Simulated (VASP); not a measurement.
# SrIr2 (Fd-3m) in VASP: settings compared, part 2 of 2

VASP 6.6.1.

**4. Relaxation of cell and atoms, LDA**

Input file INCAR:

```
  PREC = Accurate
  ENCUT = 600
  EDIFF = 1E-6
  ISMEAR = 1
  SIGMA = 0.15
  LREAL = F
  LASPH = T
  NELM = 60
  ALGO = Normal
  ISIF = 3
  LWAVE = F
  LCHARG = F
  GGA = CA
  IBRION = 2
  NSW = 100
  EDIFFG = -0.05
```

Input file KPOINTS:

```
regular mesh
0
Gamma
  6 6 6
```

Input file POSCAR:

```
SrIr2
1.0
    0.0000000000      3.8500000000      3.8500000000
    3.8500000000      0.0000000000      3.8500000000
    3.8500000000      3.8500000000      0.0000000000
Sr Ir
2 4
Direct
    0.0000000000      0.0000000000      0.0000000000
    0.2500000000      0.2500000000      0.2500000000
    0.6250000000      0.6250000000      0.6250000000
    0.1250000000      0.6250000000      0.6250000000
    0.6250000000      0.6250000000      0.1250000000
    0.6250000000      0.1250000000      0.6250000000
```

Potentials or basis: VASP PAW LDA potentials, release 64 (Sr_sv, Ir).

Started as:

```bash
$ cat potpaw_LDA.64/Sr_sv/POTCAR potpaw_LDA.64/Ir/POTCAR > POTCAR
$ mpirun -np 1 vasp_std > vasp.out
```

OUTCAR:

```text
PREC = Accurate
   ENCUT = 600
   EDIFF = 1E-6
   ISMEAR = 1
   LREAL = F
   LASPH = T
   NELM = 60
   ISIF = 3
   GGA = CA
   IBRION = 2
   NSW = 100
   EDIFFG = -0.05

 ion  position               nearest neighbor table
   1  0.000  0.000  0.000-   3 3.19   5 3.19   6 3.19   3 3.19   4 3.19   5 3.19   3 3.19   4 3.19
                             6 3.19   4 3.19   5 3.19   6 3.19   2 3.33   2 3.33   2 3.33   2 3.33
   2  0.250  0.250  0.250-   4 3.19   5 3.19   6 3.19   3 3.19   4 3.19   6 3.19   3 3.19   4 3.19
                             5 3.19   3 3.19   5 3.19   6 3.19   1 3.33   1 3.33   1 3.33   1 3.33
   3  0.625  0.625  0.625-   4 2.72   5 2.72   6 2.72   5 2.72   6 2.72   4 2.72   1 3.19   2 3.19
                             1 3.19   2 3.19   1 3.19   2 3.19
   4  0.125  0.625  0.625-   3 2.72   5 2.72   6 2.72   3 2.72   5 2.72   6 2.72   2 3.19   1 3.19
                             1 3.19   2 3.19   2 3.19   1 3.19
   5  0.625  0.625  0.125-   3 2.72   3 2.72   4 2.72   6 2.72   6 2.72   4 2.72   1 3.19   2 3.19
                             1 3.19   2 3.19   1 3.19   2 3.19
   6  0.625  0.125  0.625-   3 2.72   5 2.72   3 2.72   4 2.72   5 2.72   4 2.72   2 3.19   1 3.19
                             2 3.19   2 3.19   1 3.19   1 3.19

  LATTYP: Found a face centered cubic cell.
 ALAT       =     7.7000000000

  Lattice vectors:

 A1 = (   0.0000000000,   3.8500000000,   3.8500000000)
 A2 = (   3.8500000000,   0.0000000000,   3.8500000000)
[... 170 lines left out ...]

 number of electron      55.9999998 magnetization

 Free energy of the ion-electron system (eV)
  ---------------------------------------------------
  ext. energy  EPLUGINS =         0.00000000
  ---------------------------------------------------
  free energy    TOTEN  =       -46.74053925 eV

  energy without entropy =      -46.73761477  energy(sigma->0) =      -46.73956442

------------------------ aborting loop because EDIFF is reached ----------------------------------------

  FORCE on cell =-STRESS in cart. coord.  units (eV):
  Direction    XX          YY          ZZ          XY          YZ          ZX
  --------------------------------------------------------------------------------------
  -------------------------------------------------------------------------------------
  Total       -4.5988097     -4.5988097     -4.5988097      0.0000000      0.0000000      0.0000000
  in kB      -64.5570740    -64.5570740    -64.5570740      0.0000000      0.0000000      0.0000000
  external PRESSURE =     -64.5570740 kB  Pullay stress =       0.0000000 kB
[... 67 lines left out ...]
--------------------------------------- Ionic step        3  -------------------------------------------

 number of electron      56.0000001 magnetization

 Free energy of the ion-electron system (eV)
  ---------------------------------------------------
  ext. energy  EPLUGINS =         0.00000000
  ---------------------------------------------------
  free energy    TOTEN  =       -46.83393269 eV

  energy without entropy =      -46.83061752  energy(sigma->0) =      -46.83282763

 E-fermi :   6.2685     XC(G=0): -12.3092

 val. band max:        6.2522334291   @ k =   0.3333   0.1667   0.0000
 cond. band min:       6.2998524492   @ k =   0.5000   0.0000   0.0000
 fundamental gap:      0.0476190202
 Fermi energy:         6.2685376890

 k-point     1 :       0.0000    0.0000    0.0000
  band No.  band energies     occupation
      1     -27.5287      2.00000
      2     -27.2760      2.00000
      3     -10.0892      2.00000
      4     -10.0892      2.00000
      5     -10.0892      2.00000
      6      -9.4720      2.00000
[... 598 lines left out ...]
  FREE ENERGIE OF THE ION-ELECTRON SYSTEM (eV)
  ---------------------------------------------------
  free  energy   TOTEN  =       -46.8339326853 eV

  energy  without entropy=      -46.8306175201  energy(sigma->0) =      -46.83282763

 reached required accuracy - stopping structural energy minimisation
```

Run time: 2.8 min. Hardware: 1 thread of Intel Xeon 6975P-C (Granite Rapids), shared host; peak memory 0.3 GiB.

Results:

```yaml
Free_energy: -46.8339 eV
Relaxed_volume: 18.30 Å³/atom
Relaxed_cell: a = 5.374 Å, b = 5.374 Å, c = 5.374 Å, α = 60.00°, β = 60.00°, γ = 60.00°
Space_group_after_relaxing_to_0.1_Å: Fd-3m (No. 227)
Energy_gained_by_relaxing: 15.6 meV/atom
Ionic_steps: 3
Pressure_after_relaxing: -0.2 GPa
Band_gap_on_the_k_mesh: zero (bands 28 and 29 overlap by 0.99 eV)
```

Step by step:
| step | energy change (eV) | largest force (eV/Å) | pressure (GPa) | volume (Å³) |
| --- | --- | --- | --- | --- |
| 1 | 0.0000 | 0.0000 | -6.46 | 114.13 |
| 2 | 0.2563 | 0.0000 | 15.55 | 101.93 |
| 3 | -0.0934 | 0.0000 | -0.17 | 109.77 |

Final structure:
```yaml
crystal:
  lattice:
    - [0.00000, 3.80032, 3.80032]
    - [3.80032, 0.00000, 3.80032]
    - [3.80032, 3.80032, 0.00000]
  atoms:
    - { symbol: Sr, position: [0.00000, 0.00000, 0.00000] }
    - { symbol: Sr, position: [0.25000, 0.25000, 0.25000] }
    - { symbol: Ir, position: [0.62500, 0.62500, 0.62500] }
    - { symbol: Ir, position: [0.12500, 0.62500, 0.62500] }
    - { symbol: Ir, position: [0.62500, 0.62500, 0.12500] }
    - { symbol: Ir, position: [0.62500, 0.12500, 0.62500] }
```

Levels at points of the mesh, in eV from the Fermi level:
| k point | band 24 | band 25 | band 26 | band 27 | band 28 | band 29 | band 30 | band 31 | band 32 | band 33 |
| --- | --- | --- | --- | --- | --- | --- | --- | --- | --- | --- |
| (0.00, 0.00, 0.00) | -0.26 | -0.19 | -0.19 | 0.81 | 0.81 | 1.36 | 1.45 | 1.45 | 1.45 | 2.40 |
| (0.50, 0.00, 0.00) | -1.72 | -0.42 | -0.42 | -0.37 | 0.03 | 0.03 | 2.00 | 2.40 | 2.62 | 2.62 |
| (0.50, 0.50, 0.00) | -2.07 | -1.61 | -1.61 | -0.31 | -0.31 | -0.18 | -0.18 | 1.95 | 1.95 | 4.17 |

Caveat: spin-orbit coupling is left out, which moves the levels of the heavy elements.

**5. Summary**

| task | level | potentials or basis | cell | cutoff (eV) | gap on the mesh (eV) | pressure (GPa) |
| --- | --- | --- | --- | --- | --- | --- |
| single point | r2SCAN | VASP PAW PBE potentials, release 64 (Sr_sv, Ir) | a = 5.441 Å, angles 60.0°, 6 atoms | 520 | none | 0.9 |
| relaxation of cell and atoms | BLYP+D3(BJ) | VASP PAW PBE potentials, release 64 (Sr_sv, Ir) | relaxed from a = 5.445 Å, angles 60.0°, 6 atoms | 600 | none | 0.2 |
| relaxation of cell and atoms | LDA | VASP PAW LDA potentials, release 64 (Sr_sv, Ir) | relaxed from a = 5.445 Å, angles 60.0°, 6 atoms | 600 | none | -0.2 |

Alike in all rows: no spin polarisation; k mesh 6 × 6 × 6; smearing methfessel-paxton 0.15 eV.

Caveats: spin-orbit coupling is left out, which moves the levels of the heavy elements; the PAW data sets were made with another functional, which shifts forces and pressure a little (at least some runs); the relaxation stopped at its first step, so nothing moved (at least some runs).

Absolute energies hang on the potentials; compare differences alone.
